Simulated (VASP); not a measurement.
# Te (P1) in VASP: single point with LDA

Aim: the single point of Te with LDA.

Program: VASP 6.6.1. These are calculated values, not measurements. Logs are shortened: lines on timing, memory, paths and dates and some standing lists are left out, and cuts for length are marked.

## 1. The cell of the first run

The typed cell holds 3 atoms: a = 4.459 Å, b = 4.516 Å, c = 5.926 Å, α = 90.62°, β = 91.71°, γ = 121.27°.

## 2. Single point, LDA (equal xy, yz and zx shear strains of -3 %)

INCAR reads:

```
ALGO = Normal ; EDIFF = 1E-7
ENCUT = 520 ; ISIF = 2
ISMEAR = -1 ; LASPH = T
LCHARG = F ; LREAL = F
LWAVE = F ; NBANDS = 16
NELM = 100 ; PREC = Accurate
SIGMA = 0.08
```

KPOINTS reads:

```
k-points
0
Gamma
  9 9 6
```

POSCAR reads:

```
Te
1.0
    4.4579994587     -0.0668699919     -0.0668699919
   -2.2869108411      3.8941757772     -0.0244761158
   -0.0888750000     -0.0888750000      5.9250000000
Te
3
Direct
    0.7450000000      0.0000000000      0.3333333333
    0.0000000000      0.7450000000      0.6666666667
    0.2550000000      0.2550000000      0.0000000000
```

Potentials or basis: VASP PAW LDA potentials, release 64 (Te).

Run with:

```
> cat potpaw_LDA.64/Te/POTCAR > POTCAR
> mpirun -np 1 vasp_std > vasp.out
```

OUTCAR:

```text
EDIFF = 1E-7
   ENCUT = 520
   ISIF = 2
   ISMEAR = -1
   LASPH = T
   LREAL = F
   NELM = 100
   PREC = Accurate

 ion  position               nearest neighbor table
   1  0.745  0.000  0.333-   2 2.79   3 2.83   3 3.46   2 3.50   3 3.52   2 3.57
   2  0.000  0.745  0.667-   3 2.75   1 2.79   1 3.50   3 3.56   3 3.56   1 3.57
   3  0.255  0.255  0.000-   2 2.75   1 2.83   1 3.46   1 3.52   2 3.56   2 3.56

  LATTYP: Found a triclinic cell.
 ALAT       =     4.4590023958
 B/A-ratio  =     2.2082313781
 C/A-ratio  =     1.0128051678
 COS(alpha) =     0.0050507582
 COS(beta)  =     0.5191268022
 COS(gamma) =     0.6855173832

  Lattice vectors:

 A1 = (  -4.4579994587,   0.0668699919,   0.0668699919)
 A2 = (  -6.7179630763,  -3.8493107934,   6.0832160996)
 A3 = (  -2.2869108411,   3.8941757772,  -0.0244761158)

Analysis of symmetry for initial positions (statically):
=====================================================================
 Subroutine PRICEL returns:
 Original cell was already a primitive cell.

 Routine SETGRP: Setting up the symmetry group for a
 triclinic supercell.

 Subroutine GETGRP returns: Found  1 space group operations
 (whereof  1 operations were pure point group operations)
 out of a pool of  2 trial point group operations.

The static configuration has the point symmetry C_1 .

Analysis of symmetry for dynamics (positions and initial velocities):
=====================================================================
 Subroutine PRICEL returns:
 Original cell was already a primitive cell.

 Routine SETGRP: Setting up the symmetry group for a
 triclinic supercell.

 Subroutine GETGRP returns: Found  1 space group operations
 (whereof  1 operations were pure point group operations)
 out of a pool of  2 trial point group operations.

The dynamic configuration has the point symmetry C_1 .

 Subroutine INISYM returns: Found  1 space group operations
 (whereof  1 operations are pure point group operations),
 and found     1 'primitive' translations

----------------------------------------------------------------------------------------

                                     Primitive cell

  volume of cell :     101.9067

  direct lattice vectors                    reciprocal lattice vectors
     4.457999459 -0.066869992 -0.066869992     0.226391507  0.132985557  0.005390656
    -2.286910841  3.894175777 -0.024476116     0.003946234  0.259136036  0.003946234
    -0.088875000 -0.088875000  5.925000000     0.002571373  0.002571373  0.168853513

  length of vectors
     4.459002396  4.516100670  5.926332975     0.262616321  0.259196124  0.168892666

  position of ions in fractional coordinates (direct lattice)
     0.745000000  0.000000000  0.333333333
     1.000000000  0.745000000  0.666666667
     0.255000000  0.255000000  1.000000000

  ion indices of the primitive-cell ions
   primitive index   ion index
                 1           1
                 2           2
                 3           3

----------------------------------------------------------------------------------------

 KPOINTS: k-points

Automatic generation of k-mesh.
 Grid dimensions read from file:
 generate k-points for:    9    9    6

 Generating k-lattice:

  Cartesian coordinates                     Fractional coordinates (reciprocal lattice)
     0.025154612  0.014776173  0.000598962     0.111111111  0.000000000  0.000000000
     0.000438470  0.028792893  0.000438470    -0.000000000  0.111111111  0.000000000
     0.000428562  0.000428562  0.028142252    -0.000000000 -0.000000000  0.166666667

  Length of vectors
     0.029179591  0.028799569  0.028148778

  Shift w.r.t. Gamma in fractional coordinates (k-lattice)
     0.000000000  0.000000000  0.000000000

 Subroutine IBZKPT returns following result:
 ===========================================

 Found    244 irreducible k-points:

 Following reciprocal coordinates:
            Coordinates               Weight
  0.000000  0.000000  0.000000      1.000000
  0.111111 -0.000000  0.000000      2.000000
  0.222222 -0.000000  0.000000      2.000000
  0.333333 -0.000000 -0.000000      2.000000
  0.444444 -0.000000  0.000000      2.000000
  0.000000  0.111111  0.000000      2.000000
[... 16 lines left out ...]
 -0.111111  0.222222 -0.000000      2.000000
 -0.000000  0.333333  0.000000      2.000000
 [... further k-points ...]
   k-points           NKPTS =    244   k-points in BZ     NKDIM =    244   number of bands    NBANDS=     16
   number of dos      NEDOS =    301   number of ions     NIONS =      3
   total plane-waves  NPLWV =  62208
   dimension x,y,z NGX =    36 NGY =   36 NGZ =   48
   dimension x,y,z NGXF=    72 NGYF=   72 NGZF=   96
   ions per type =               3
   NGX,Y,Z   is equivalent  to a cutoff of  13.42, 13.25, 13.46 a.u.
   NGXF,Y,Z  is equivalent  to a cutoff of  26.84, 26.50, 26.93 a.u.
 SYSTEM =  unknown system
   PREC   = accura    normal or accurate (medium, high low for compatibility)
   ISTART =      0    job   : 0-new  1-cont  2-samecut
   ICHARG =      2    charge: 1-file 2-atom 10-const
   ISPIN  =      1    spin polarized calculation?
   LNONCOLLINEAR =      F non collinear calculations
   LSORBIT =      F    spin-orbit coupling
   LASPH  =      T    aspherical Exc in radial PAW
   ENCUT  =  520.0 eV  38.22 Ry    6.18 a.u.   8.29  8.40 11.02*2*pi/ulx,y,z
   NELM   =    100;   NELMIN=  2; NELMDL= -5     # of ELM steps
   EDIFF  = 0.1E-06   stopping-criterion for ELM
   LREAL  =      F    real-space projection
   EDIFFG = 0.1E-05   stopping-criterion for IOM
   NSW    =      0    number of steps for IOM
   IBRION =     -1    ionic relax: 0-MD 1-quasi-New 2-CG
   NFREE  =      0    steps in history (QN), initial steepest desc. (CG)
   ISIF   =      2    stress and relaxation
   ISYM   =      2    0-nonsym 1-usesym 2-fastsym
   POTIM  = 0.5000    time-step for ionic-motion
   TEBEG  =    0.0;   TEEND  =   0.0 temperature during run
   PSTRESS=    0.0 pullay stress
   NELECT =      18.0000    total number of electrons
   NUPDOWN=      -1.0000    fix difference up-down
   EMIN   =  10.00;   EMAX   =-10.00  energy-range for DOS
   EFERMI =   0.00;   METHOD = LEGACY
   ISMEAR =    -1;   SIGMA  =   0.08  broadening in eV -4-tet -1-fermi 0-gaus
   EFERMI_NEDOS =   21; number of points for ismear=-14 and -15
   IALGO  =     38    algorithm
   IMIX   =      4    mixing-type and parameters
     AMIX     =   0.40;   BMIX     =  1.00
     AMIX_MAG =   1.60;   BMIX_MAG =  1.00
  volume/ion in A,a.u.               =      33.97       229.23
  Fermi-wavevector in a.u.,A,eV,Ry     =   0.918540  1.735789 11.479449  0.843716
  Thomas-Fermi vector in A             =   2.043633
   LORBIT       =      0    0 simple, 1 ext, 2 COOP (PROOUT), +10 PAW based schemes
   GGA     = CA    functional components
   LHFCALC =     F    Hartree Fock is set to
   AEXX    =    0.0000 exact exchange contribution
   IVDW    =     0    specifies the selected vdW correction
   LEPSILON=     F    determine dielectric tensor
   LRPA    =     F    only Hartree local field effects (RPA)
 non-spin polarized calculation
  energy-cutoff  :      520.00
  volume of cell :      101.91
 maximum number of plane-waves:      2774
 NGX is ok and might be reduce to    36
   NGX = 17   NGY = 17   NGZ = 23

 number of electron      17.9999999 magnetization

 Free energy of the ion-electron system (eV)
  ---------------------------------------------------
  ext. energy  EPLUGINS =         0.00000000
  ---------------------------------------------------
  free energy    TOTEN  =       -11.27295277 eV

  energy without entropy =      -11.27037857  energy(sigma->0) =      -11.27166567

 E-fermi :   5.8914     XC(G=0):  -9.2802

 val. band max:        5.8718360263   @ k =   0.3333   0.3333   0.5000
 cond. band min:       6.3042633636   @ k =   0.2222  -0.0000   0.1667
 fundamental gap:      0.4324273373
 Fermi energy:         5.8913632700

 k-point     1 :       0.0000    0.0000    0.0000
  band No.  band energies     occupation
      1      -8.0201      2.00000
      2      -4.6659      2.00000
      3      -4.5739      2.00000
      4       2.5897      2.00000
      5       2.8677      2.00000
      6       2.9396      2.00000
[... 8 lines left out ...]
     15      11.3985      0.00000
     16      12.0128      0.00000

 k-point     2 :       0.1111   -0.0000    0.0000
  band No.  band energies     occupation
      1      -7.9415      2.00000
      2      -4.6949      2.00000
      3      -4.5368      2.00000
      4       2.1036      2.00000
      5       2.5050      2.00000
      6       2.7338      2.00000
[... 8 lines left out ...]
     15      11.6366      0.00000
     16      12.0978      0.00000

 k-point     3 :       0.2222   -0.0000    0.0000
  band No.  band energies     occupation
      1      -7.7193      2.00000
      2      -4.8014      2.00000
      3      -4.4441      2.00000
      4       1.3462      2.00000
      5       1.9918      2.00000
      6       2.4087      2.00000
[... 8 lines left out ...]
     15      11.9220      0.00000
     16      12.6736      0.00000

 k-point     4 :       0.3333   -0.0000   -0.0000
  band No.  band energies     occupation
      1      -7.4060      2.00000
      2      -5.0137      2.00000
      3      -4.3350      2.00000
      4       0.9197      2.00000
      5       1.5641      2.00000
      6       2.1466      2.00000
[... 8 lines left out ...]
     15      12.7367      0.00000
     16      13.5730      0.00000

 k-point     5 :       0.4444   -0.0000    0.0000
  band No.  band energies     occupation
      1      -7.1366      2.00000
      2      -5.2393      2.00000
      3      -4.2605      2.00000
      4       0.8495      2.00000
      5       1.2949      2.00000
      6       2.1106      2.00000
[... 8 lines left out ...]
     15      14.0282      0.00000
     16      14.3833      0.00000

 k-point     6 :       0.0000    0.1111    0.0000
  band No.  band energies     occupation
      1      -7.9415      2.00000
      2      -4.6645      2.00000
      3      -4.5728      2.00000
      4       1.9610      2.00000
      5       2.4731      2.00000
      6       2.8590      2.00000
[... 8 lines left out ...]
     15      11.6814      0.00000
     16      12.0236      0.00000

 k-point     7 :       0.1111    0.1111   -0.0000
  band No.  band energies     occupation
      1      -7.7873      2.00000
      2      -4.7270      2.00000
      3      -4.5145      2.00000
      4       1.4937      2.00000
      5       1.9041      2.00000
      6       2.7885      2.00000
[... 8 lines left out ...]
     15      12.0464      0.00000
     16      12.2123      0.00000

 k-point     8 :       0.2222    0.1111    0.0000
  band No.  band energies     occupation
      1      -7.5141      2.00000
      2      -4.8839      2.00000
      3      -4.4295      2.00000
      4       1.0668      2.00000
      5       1.4151      2.00000
      6       2.5691      2.00000
[... 8 lines left out ...]
     15      12.6410      0.00000
     16      13.0256      0.00000

 k-point     9 :       0.3333    0.1111   -0.0000
  band No.  band energies     occupation
      1      -7.2097      2.00000
      2      -5.1121      2.00000
      3      -4.3616      2.00000
      4       0.8911      2.00000
      5       1.2292      2.00000
      6       2.2872      2.00000
[... 8 lines left out ...]
     15      13.6130      0.00000
     16      14.0022      0.00000
[... 172 lines left out ...]
 k-point    19 :       0.4444    0.2222    0.0000
  band No.  band energies     occupation
      1      -7.0418      2.00000
      2      -5.0890      2.00000
      3      -4.5624      2.00000
      4       1.0282      2.00000
      5       1.1397      2.00000
      6       2.4533      2.00000
[... 8 lines left out ...]
     15      12.9589      0.00000
     16      14.0123      0.00000

 k-point    20 :      -0.4444    0.2222   -0.0000
  band No.  band energies     occupation
      1      -7.2709      2.00000
      2      -4.9688      2.00000
      3      -4.5204      2.00000
      4       0.9912      2.00000
      5       1.1826      2.00000
      6       2.5458      2.00000
[... 8 lines left out ...]
     15      13.1643      0.00000
     16      13.8825      0.00000

 k-point    21 :      -0.3333    0.2222   -0.0000
  band No.  band energies     occupation
      1      -7.5412      2.00000
      2      -4.8601      2.00000
      3      -4.4836      2.00000
      4       1.0235      2.00000
      5       1.5374      2.00000
      6       2.5790      2.00000
[... 8 lines left out ...]
     15      12.7703      0.00000
     16      12.9856      0.00000

 k-point    22 :      -0.2222    0.2222    0.0000
  band No.  band energies     occupation
      1      -7.7341      2.00000
      2      -4.7748      2.00000
      3      -4.5040      2.00000
      4       1.2219      2.00000
      5       1.9528      2.00000
      6       2.5973      2.00000
[... 8 lines left out ...]
     15      12.1150      0.00000
     16      12.4561      0.00000

 k-point    23 :      -0.1111    0.2222   -0.0000
  band No.  band energies     occupation
      1      -7.7979      2.00000
      2      -4.6982      2.00000
      3      -4.5643      2.00000
      4       1.4297      2.00000
      5       1.8339      2.00000
      6       2.9217      2.00000
[... 8 lines left out ...]
     15      11.8909      0.00000
     16      12.3662      0.00000

 k-point    24 :      -0.0000    0.3333    0.0000
  band No.  band energies     occupation
      1      -7.4050      2.00000
      2      -4.8802      2.00000
      3      -4.5402      2.00000
      4       0.7995      2.00000
      5       1.4843      2.00000
      6       2.2695      2.00000
[... 8 lines left out ...]
     15      12.7732      0.00000
     16      13.3160      0.00000

 [... further k-points ...]

------------------------ aborting loop because EDIFF is reached ----------------------------------------

  FORCE on cell =-STRESS in cart. coord.  units (eV):
  Direction    XX          YY          ZZ          XY          YZ          ZX
  --------------------------------------------------------------------------------------
  -------------------------------------------------------------------------------------
  Total       -0.6599608      0.2698697      0.2646243     -0.0777702      0.9967514      0.4692448
  in kB      -10.3759024      4.2428904      4.1604230     -1.2227037     15.6709240      7.3774664
  external PRESSURE =      -0.6575296 kB  Pullay stress =       0.0000000 kB

 VOLUME and BASIS-vectors are now :
 -----------------------------------------------------------------------------
  energy-cutoff  :      520.00
  volume of cell :      101.91
      direct lattice vectors                 reciprocal lattice vectors
     4.457999459 -0.066869992 -0.066869992     0.226391507  0.132985557  0.005390656
    -2.286910841  3.894175777 -0.024476116     0.003946234  0.259136036  0.003946234
    -0.088875000 -0.088875000  5.925000000     0.002571373  0.002571373  0.168853513

 POSITION                                       TOTAL-FORCE (eV/Angst)
 -----------------------------------------------------------------------------------
      3.29158     -0.07944      1.92518        -0.391826      0.045815     -0.128289
     -1.76300      2.84191      3.93177         0.233230     -0.598776     -0.175114
      0.55363      0.97596     -0.02329         0.158596      0.552961      0.303403
 -----------------------------------------------------------------------------------
    total drift:                                0.000032     -0.000034     -0.000003

  FREE ENERGIE OF THE ION-ELECTRON SYSTEM (eV)
  ---------------------------------------------------
  free  energy   TOTEN  =       -11.2729527726 eV

  energy  without entropy=      -11.2703785706  energy(sigma->0) =      -11.27166567
```

Run time: 2.3 min. Hardware: 1 thread of Intel Xeon 6975P-C (Granite Rapids), shared host; peak memory 0.42 GiB.

What came out:

* Free energy: -11.2730 eV
* Pressure: -0.1 GPa
* Largest force: 0.666 eV/Å
* Band gap on the k mesh: 0.11 eV

Forces in eV/Å, atoms in the order of the input:
```
Te  -0.392  0.046 -0.128
Te   0.233 -0.599 -0.175
Te   0.159  0.553  0.303
```

Levels at points of the mesh, in eV from the valence-band top:
| k point | band 6 | band 7 | band 8 | band 9 | band 10 | band 11 | band 12 | band 13 |
| --- | --- | --- | --- | --- | --- | --- | --- | --- |
| (0.00, 0.00, 0.00) | -2.82 | -1.67 | -1.60 | -0.60 | 0.86 | 1.22 | 1.80 | 4.81 |
| (0.00, 0.00, 0.50) | -2.55 | -1.35 | -1.14 | -1.01 | 0.56 | 0.64 | 0.84 | 3.99 |

Caveat: the cell differs from its parent crystal (equal xy, yz and zx shear strains of -3 %); spin-orbit coupling is left out, which moves the levels of the heavy elements. A k mesh can miss the band edges.

The gap in the log of VASP goes by the Fermi energy; the results here count the filled bands.